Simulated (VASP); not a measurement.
# BeNi (Pm-3m) in VASP: notebook

BeNi is run at these levels: PBEsol+U, PBEsol; tasks: single point, relaxation of cell and atoms.

Program: VASP 6.6.1. These are calculated values, not measurements. Logs are shortened: lines on timing, memory, paths and dates and some standing lists are left out, and cuts for length are marked.

## (1) The cell of the first run

It takes space group Pm-3m (No. 221, cubic). The conventional cell has a = 2.583 Å, b = 2.583 Å, c = 2.583 Å, α = 90.00°, β = 90.00°, γ = 90.00°. Be (site symmetry m-3m) has 8 Ni at 2.24 Å and 6 Be at 2.58 Å within 3.0 Å. Ni (site symmetry m-3m) has 8 Be at 2.24 Å and 6 Ni at 2.58 Å within 3.0 Å.

## (2) Single point, PBEsol+U

Input file INCAR:

```
ALGO = Normal
EDIFF = 1E-6
ENCUT = 520
GGA = PS
ISIF = 2
ISMEAR = -1
LASPH = True
LCHARG = False
LDAU = True
LDAUJ = 0 0
LDAUL = -1 2
LDAUPRINT = 1
LDAUTYPE = 2
LDAUU = 0 1
LMAXMIX = 4
LREAL = False
LWAVE = False
NBANDS = 13
NELM = 150
PREC = Accurate
SIGMA = 0.08
```

Input file KPOINTS:

```
k-points
0
Gamma
  12 12 12
```

Input file POSCAR:

```
BeNi
1.0
    2.5834674898      0.0000000000      0.0000000000
    0.0000000000      2.5834674898      0.0000000000
    0.0000000000      0.0000000000      2.5834674898
Be Ni
1 1
Direct
    0.0000000000      0.0000000000      0.0000000000
    0.5000000000      0.5000000000      0.5000000000
```

Potentials or basis: VASP PAW PBE potentials, release 64 (Be, Ni).

The run is started by

```
> cat potpaw_PBE.64/Be/POTCAR potpaw_PBE.64/Ni/POTCAR > POTCAR
> mpirun -np 1 vasp_std > vasp.out
```

OUTCAR:

```text
EDIFF = 1E-6
   ENCUT = 520
   GGA = PS
   ISIF = 2
   ISMEAR = -1
   LASPH = True
   LREAL = False
   NELM = 150
   PREC = Accurate

 ion  position               nearest neighbor table
   1  0.000  0.000  0.000-   2 2.24   2 2.24   2 2.24   2 2.24   2 2.24   2 2.24   2 2.24   2 2.24

   2  0.500  0.500  0.500-   1 2.24   1 2.24   1 2.24   1 2.24   1 2.24   1 2.24   1 2.24   1 2.24

  LATTYP: Found a simple cubic cell.
 ALAT       =     2.5834674898

  Lattice vectors:

 A1 = (   2.5834674898,   0.0000000000,   0.0000000000)
 A2 = (   0.0000000000,   2.5834674898,   0.0000000000)
 A3 = (   0.0000000000,   0.0000000000,   2.5834674898)

Analysis of symmetry for initial positions (statically):
=====================================================================
 Subroutine PRICEL returns:
 Original cell was already a primitive cell.

 Routine SETGRP: Setting up the symmetry group for a
 simple cubic supercell.

 Subroutine GETGRP returns: Found 48 space group operations
 (whereof 48 operations were pure point group operations)
 out of a pool of 48 trial point group operations.

The static configuration has the point symmetry O_h .

Analysis of symmetry for dynamics (positions and initial velocities):
=====================================================================
 Subroutine PRICEL returns:
 Original cell was already a primitive cell.

 Routine SETGRP: Setting up the symmetry group for a
 simple cubic supercell.

 Subroutine GETGRP returns: Found 48 space group operations
 (whereof 48 operations were pure point group operations)
 out of a pool of 48 trial point group operations.

The dynamic configuration has the point symmetry O_h .

 Subroutine INISYM returns: Found 48 space group operations
 (whereof 48 operations are pure point group operations),
 and found     1 'primitive' translations

----------------------------------------------------------------------------------------

                                     Primitive cell

  volume of cell :      17.2428

  direct lattice vectors                    reciprocal lattice vectors
     2.583467490  0.000000000  0.000000000     0.387076673  0.000000000  0.000000000
     0.000000000  2.583467490  0.000000000     0.000000000  0.387076673  0.000000000
     0.000000000  0.000000000  2.583467490     0.000000000  0.000000000  0.387076673

  length of vectors
     2.583467490  2.583467490  2.583467490     0.387076673  0.387076673  0.387076673

  position of ions in fractional coordinates (direct lattice)
     0.000000000  0.000000000  0.000000000
     0.500000000  0.500000000  0.500000000

  ion indices of the primitive-cell ions
   primitive index   ion index
                 1           1
                 2           2

----------------------------------------------------------------------------------------

 KPOINTS: k-points

Automatic generation of k-mesh.
 Grid dimensions read from file:
 generate k-points for:   12   12   12

 Generating k-lattice:

  Cartesian coordinates                     Fractional coordinates (reciprocal lattice)
     0.032256389  0.000000000  0.000000000     0.083333333  0.000000000  0.000000000
     0.000000000  0.032256389  0.000000000     0.000000000  0.083333333  0.000000000
     0.000000000  0.000000000  0.032256389     0.000000000  0.000000000  0.083333333

  Length of vectors
     0.032256389  0.032256389  0.032256389

  Shift w.r.t. Gamma in fractional coordinates (k-lattice)
     0.000000000  0.000000000  0.000000000

 Subroutine IBZKPT returns following result:
 ===========================================

 Found     84 irreducible k-points:

 Following reciprocal coordinates:
            Coordinates               Weight
  0.000000  0.000000  0.000000      1.000000
  0.083333  0.000000  0.000000      6.000000
  0.166667  0.000000  0.000000      6.000000
[... 41 lines left out ...]
   LREAL  =      F    real-space projection
   EDIFFG = 0.1E-04   stopping-criterion for IOM
   NSW    =      0    number of steps for IOM
   IBRION =     -1    ionic relax: 0-MD 1-quasi-New 2-CG
   NFREE  =      0    steps in history (QN), initial steepest desc. (CG)
   ISIF   =      2    stress and relaxation
   ISYM   =      2    0-nonsym 1-usesym 2-fastsym
   POTIM  = 0.5000    time-step for ionic-motion
   TEBEG  =    0.0;   TEEND  =   0.0 temperature during run
   PSTRESS=    0.0 pullay stress
   NELECT =      12.0000    total number of electrons
   NUPDOWN=      -1.0000    fix difference up-down
   EMIN   =  10.00;   EMAX   =-10.00  energy-range for DOS
   EFERMI =   0.00;   METHOD = LEGACY
   ISMEAR =    -1;   SIGMA  =   0.08  broadening in eV -4-tet -1-fermi 0-gaus
   EFERMI_NEDOS =   21; number of points for ismear=-14 and -15
   IALGO  =     38    algorithm
   IMIX   =      4    mixing-type and parameters
     AMIX     =   0.40;   BMIX     =  1.00
     AMIX_MAG =   1.60;   BMIX_MAG =  1.00
  volume/ion in A,a.u.               =       8.62        58.18
  Fermi-wavevector in a.u.,A,eV,Ry     =   1.450771  2.741560 28.636685  2.104737
  Thomas-Fermi vector in A             =   2.568345
   LORBIT       =      0    0 simple, 1 ext, 2 COOP (PROOUT), +10 PAW based schemes
 LDA+U is selected, type is set to LDAUTYPE =  2
   angular momentum for each species LDAUL =    -1    2
   U (eV)           for each species LDAUU =   0.0  1.0
   J (eV)           for each species LDAUJ =   0.0  0.0
   GGA     = PS    functional components
   LHFCALC =     F    Hartree Fock is set to
   AEXX    =    0.0000 exact exchange contribution
   IVDW    =     0    specifies the selected vdW correction
   LEPSILON=     F    determine dielectric tensor
   LRPA    =     F    only Hartree local field effects (RPA)
 non-spin polarized calculation
  energy-cutoff  :      520.00
  volume of cell :       17.24
 maximum number of plane-waves:       480
 NGX is ok and might be reduce to    20
   NGX =  9   NGY =  9   NGZ =  9

atom =   2  type =  2  l = 2

 onsite density matrix

spin component  1

  0.8835  0.0000 -0.0000  0.0000 -0.0000
  0.0000  0.8835  0.0000 -0.0000  0.0000
 -0.0000  0.0000  0.8017  0.0000  0.0000
  0.0000 -0.0000  0.0000  0.8835 -0.0000
 -0.0000  0.0000  0.0000 -0.0000  0.8017

spin component  2

  0.8835  0.0000 -0.0000  0.0000 -0.0000
  0.0000  0.8835  0.0000 -0.0000  0.0000
 -0.0000  0.0000  0.8017  0.0000  0.0000
  0.0000 -0.0000  0.0000  0.8835 -0.0000
 -0.0000  0.0000  0.0000 -0.0000  0.8017

 occupancies and eigenvectors

  o =  0.8017  v =  0.0000  0.0000 -0.1010  0.0000  0.9949  0.0000  0.0000  0.0000  0.0000  0.0000      0.0000  0.0000  0.0000  0.0000  0.0000  0.0000  0.0000  0.0000  0.0000  0.0000
  o =  0.8017  v =  0.0000  0.0000  0.0000  0.0000  0.0000  0.0000  0.0000 -0.1010  0.0000  0.9949      0.0000  0.0000  0.0000  0.0000  0.0000  0.0000  0.0000  0.0000  0.0000  0.0000
  o =  0.8017  v =  0.0000 -0.0000 -0.9949 -0.0000 -0.1010  0.0000  0.0000  0.0000  0.0000  0.0000      0.0000  0.0000  0.0000  0.0000  0.0000  0.0000  0.0000  0.0000  0.0000  0.0000
  o =  0.8017  v =  0.0000  0.0000  0.0000  0.0000  0.0000  0.0000 -0.0000 -0.9949 -0.0000 -0.1010      0.0000  0.0000  0.0000  0.0000  0.0000  0.0000  0.0000  0.0000  0.0000  0.0000
  o =  0.8835  v =  1.0000  0.0000  0.0000  0.0000  0.0000  0.0000  0.0000  0.0000  0.0000  0.0000      0.0000  0.0000  0.0000  0.0000  0.0000  0.0000  0.0000  0.0000  0.0000  0.0000
  o =  0.8835  v =  0.0000  0.0000  0.0000  0.0000  0.0000  1.0000  0.0000  0.0000  0.0000  0.0000      0.0000  0.0000  0.0000  0.0000  0.0000  0.0000  0.0000  0.0000  0.0000  0.0000
  o =  0.8835  v =  0.0000  0.0000  0.0000  0.0000  0.0000  0.0000 -0.3587 -0.0000  0.9334 -0.0000      0.0000  0.0000  0.0000  0.0000  0.0000  0.0000  0.0000  0.0000  0.0000  0.0000
  o =  0.8835  v =  0.0000 -0.3587 -0.0000  0.9334 -0.0000  0.0000  0.0000  0.0000  0.0000  0.0000      0.0000  0.0000  0.0000  0.0000  0.0000  0.0000  0.0000  0.0000  0.0000  0.0000
  o =  0.8835  v =  0.0000  0.0000  0.0000  0.0000  0.0000  0.0000 -0.9334  0.0000 -0.3587  0.0000      0.0000  0.0000  0.0000  0.0000  0.0000  0.0000  0.0000  0.0000  0.0000  0.0000
  o =  0.8835  v =  0.0000 -0.9334  0.0000 -0.3587  0.0000  0.0000  0.0000  0.0000  0.0000  0.0000      0.0000  0.0000  0.0000  0.0000  0.0000  0.0000  0.0000  0.0000  0.0000  0.0000

 number of electron      12.0000018 magnetization

 Free energy of the ion-electron system (eV)
  ---------------------------------------------------
  ext. energy  EPLUGINS =         0.00000000
  ---------------------------------------------------
  free energy    TOTEN  =       -10.48950564 eV

  energy without entropy =      -10.46929171  energy(sigma->0) =      -10.47939868

 E-fermi :   9.0981     XC(G=0): -12.6461

 val. band max:        9.0771006500   @ k =   0.5000   0.1667   0.0000
 cond. band min:       9.0999953333   @ k =   0.5000   0.1667   0.0833
 fundamental gap:      0.0228946833
 Fermi energy:         9.0980620194

 k-point     1 :       0.0000    0.0000    0.0000
  band No.  band energies     occupation
      1      -1.2863      2.00000
      2       5.3833      2.00000
      3       5.3833      2.00000
      4       7.6519      2.00000
      5       7.6519      2.00000
      6       7.6519      2.00000
      7      16.2054      0.00000
      8      16.2054      0.00000
      9      16.2054      0.00000
     10      23.4612      0.00000
     11      23.4612      0.00000
     12      30.2037      0.00000
     13      37.6952      0.00000
[... 354 lines left out ...]
  band No.  band energies     occupation
      1       3.5526      2.00000
      2       4.8653      2.00000
      3       6.4084      2.00000
      4       6.7947      2.00000
      5       6.9377      2.00000
      6       7.1568      2.00000
      7       9.3078      0.13545
      8      15.1665      0.00000
      9      17.4787      0.00000
     10      20.9918      0.00000
     11      28.2358      0.00000
     12      29.3554      0.00000
     13      29.9400      0.00000

 [... further k-points ...]

------------------------ aborting loop because EDIFF is reached ----------------------------------------

  FORCE on cell =-STRESS in cart. coord.  units (eV):
  Direction    XX          YY          ZZ          XY          YZ          ZX
  --------------------------------------------------------------------------------------
  -------------------------------------------------------------------------------------
  Total       -0.1772509     -0.1772509     -0.1772509     -0.0000000      0.0000000     -0.0000000
  in kB      -16.4698610    -16.4698610    -16.4698610     -0.0000000      0.0000000     -0.0000000
  external PRESSURE =     -16.4698610 kB  Pullay stress =       0.0000000 kB

 VOLUME and BASIS-vectors are now :
 -----------------------------------------------------------------------------
  energy-cutoff  :      520.00
  volume of cell :       17.24
      direct lattice vectors                 reciprocal lattice vectors
     2.583467490  0.000000000  0.000000000     0.387076673  0.000000000  0.000000000
     0.000000000  2.583467490  0.000000000     0.000000000  0.387076673  0.000000000
     0.000000000  0.000000000  2.583467490     0.000000000  0.000000000  0.387076673

 POSITION                                       TOTAL-FORCE (eV/Angst)
 -----------------------------------------------------------------------------------
      0.00000      0.00000      0.00000         0.000000      0.000000      0.000000
      1.29173      1.29173      1.29173         0.000000      0.000000      0.000000
 -----------------------------------------------------------------------------------
    total drift:                               -0.000000      0.000000     -0.000000

  FREE ENERGIE OF THE ION-ELECTRON SYSTEM (eV)
  ---------------------------------------------------
  free  energy   TOTEN  =       -10.4895056436 eV

  energy  without entropy=      -10.4692917126  energy(sigma->0) =      -10.47939868
```

Wall time 24 s (1 thread of Intel Xeon 8259CL, shared host); peak memory 0.14 GiB.

What came out:

| Property | Result |
| --- | --- |
| Free energy | -10.4895 eV |
| Pressure | -1.6 GPa |
| Band gap on the k mesh | zero (band 6 reaches 14.96 eV, above the bottom of band 7 at 8.32 eV) |

Eigenvalues of the final occupation matrices:
```tsv
site	spin	trace	eigenvalues
site 2 d	1	4.25	0.80 0.80 0.88 0.88 0.88
site 2 d	2	4.25	0.80 0.80 0.88 0.88 0.88
```

Caveat: the PAW data sets were made with another functional, which shifts forces and pressure a little; U without spin polarisation on a metal has little footing; the U is typed as a test and isn't derived for this compound. Spin polarisation is off, so any magnetic state and its effect on volume and gap are missing.

## (3) Relaxation of cell and atoms, PBEsol

This run uses another cell than the first one, of 8.66 Å³/atom, 1.004 times its volume.

Input file INCAR:

```
PREC = Accurate
ENCUT = 600
EDIFF = 1E-6
ISMEAR = -1
SIGMA = 0.08
LREAL = F
LASPH = T
NELM = 80
ALGO = Normal
ISIF = 3
LWAVE = F
LCHARG = F
GGA = PS
IBRION = 2
NSW = 100
EDIFFG = -0.002
```

Input file KPOINTS:

```
regular mesh
0
Gamma
  12 12 12
```

Input file POSCAR:

```
BeNi
1.0
    2.5869995900      0.0000000000      0.0000000000
    0.0000000000      2.5869995900      0.0000000000
    0.0000000000      0.0000000000      2.5869995900
Be Ni
1 1
Direct
    0.0000000000      0.0000000000      0.0000000000
    0.5000000000      0.5000000000      0.5000000000
```

Potentials or basis: VASP PAW PBE potentials, release 64 (Be, Ni).

The run is started by

```
> cat potpaw_PBE.64/Be/POTCAR potpaw_PBE.64/Ni/POTCAR > POTCAR
> mpirun -np 1 vasp_std > vasp.out
```

Wall time 40 s (1 thread of Intel Xeon 8259CL, shared host); peak memory 0.16 GiB.

It converged, with:

* Free energy: -11.1245 eV
* Relaxed volume: 8.63 Å³/atom
* Relaxed cell: a = 2.584 Å, b = 2.584 Å, c = 2.584 Å, α = 90.00°, β = 90.00°, γ = 90.00°
* Space group after relaxing (to 0.05 Å): Pm-3m (No. 221)
* Energy gained by relaxing: 0.0 meV/atom
* Ionic steps: 3
* Pressure after relaxing: 0.0 GPa
* Band gap on the k mesh: zero (band 6 reaches 14.92 eV, above the bottom of band 7 at 8.44 eV)

Final structure:
```cif
data_structure
_symmetry_space_group_name_H-M 'P 1'
_symmetry_Int_Tables_number 1
_cell_length_a 2.5844
_cell_length_b 2.5844
_cell_length_c 2.5844
_cell_angle_alpha 90.000
_cell_angle_beta 90.000
_cell_angle_gamma 90.000
_cell_volume 17.26
loop_
_atom_site_label
_atom_site_type_symbol
_atom_site_fract_x
_atom_site_fract_y
_atom_site_fract_z
_atom_site_occupancy
Be1 Be 0.00000 0.00000 0.00000 1
Ni1 Ni 0.50000 0.50000 0.50000 1
```

Levels at points of the mesh, in eV from the Fermi level:
| k point | band 2 | band 3 | band 4 | band 5 | band 6 | band 7 | band 8 | band 9 | band 10 |
| --- | --- | --- | --- | --- | --- | --- | --- | --- | --- |
| (0.00, 0.00, 0.00) | -3.66 | -3.66 | -1.32 | -1.32 | -1.32 | 7.03 | 7.03 | 7.03 | 14.39 |
| (0.50, 0.00, 0.00) | -4.95 | -3.23 | -2.37 | -2.37 | -1.24 | 0.02 | 11.79 | 11.79 | 15.12 |
| (0.50, 0.50, 0.00) | -3.34 | -2.13 | -2.13 | -1.98 | -1.98 | -0.74 | 5.02 | 6.06 | 12.12 |
| (0.50, 0.50, 0.50) | -4.70 | -4.70 | -0.70 | -0.70 | 5.74 | 5.74 | 6.19 | 6.19 | 6.19 |

Caveat: the PAW data sets were made with another functional, which shifts forces and pressure a little.
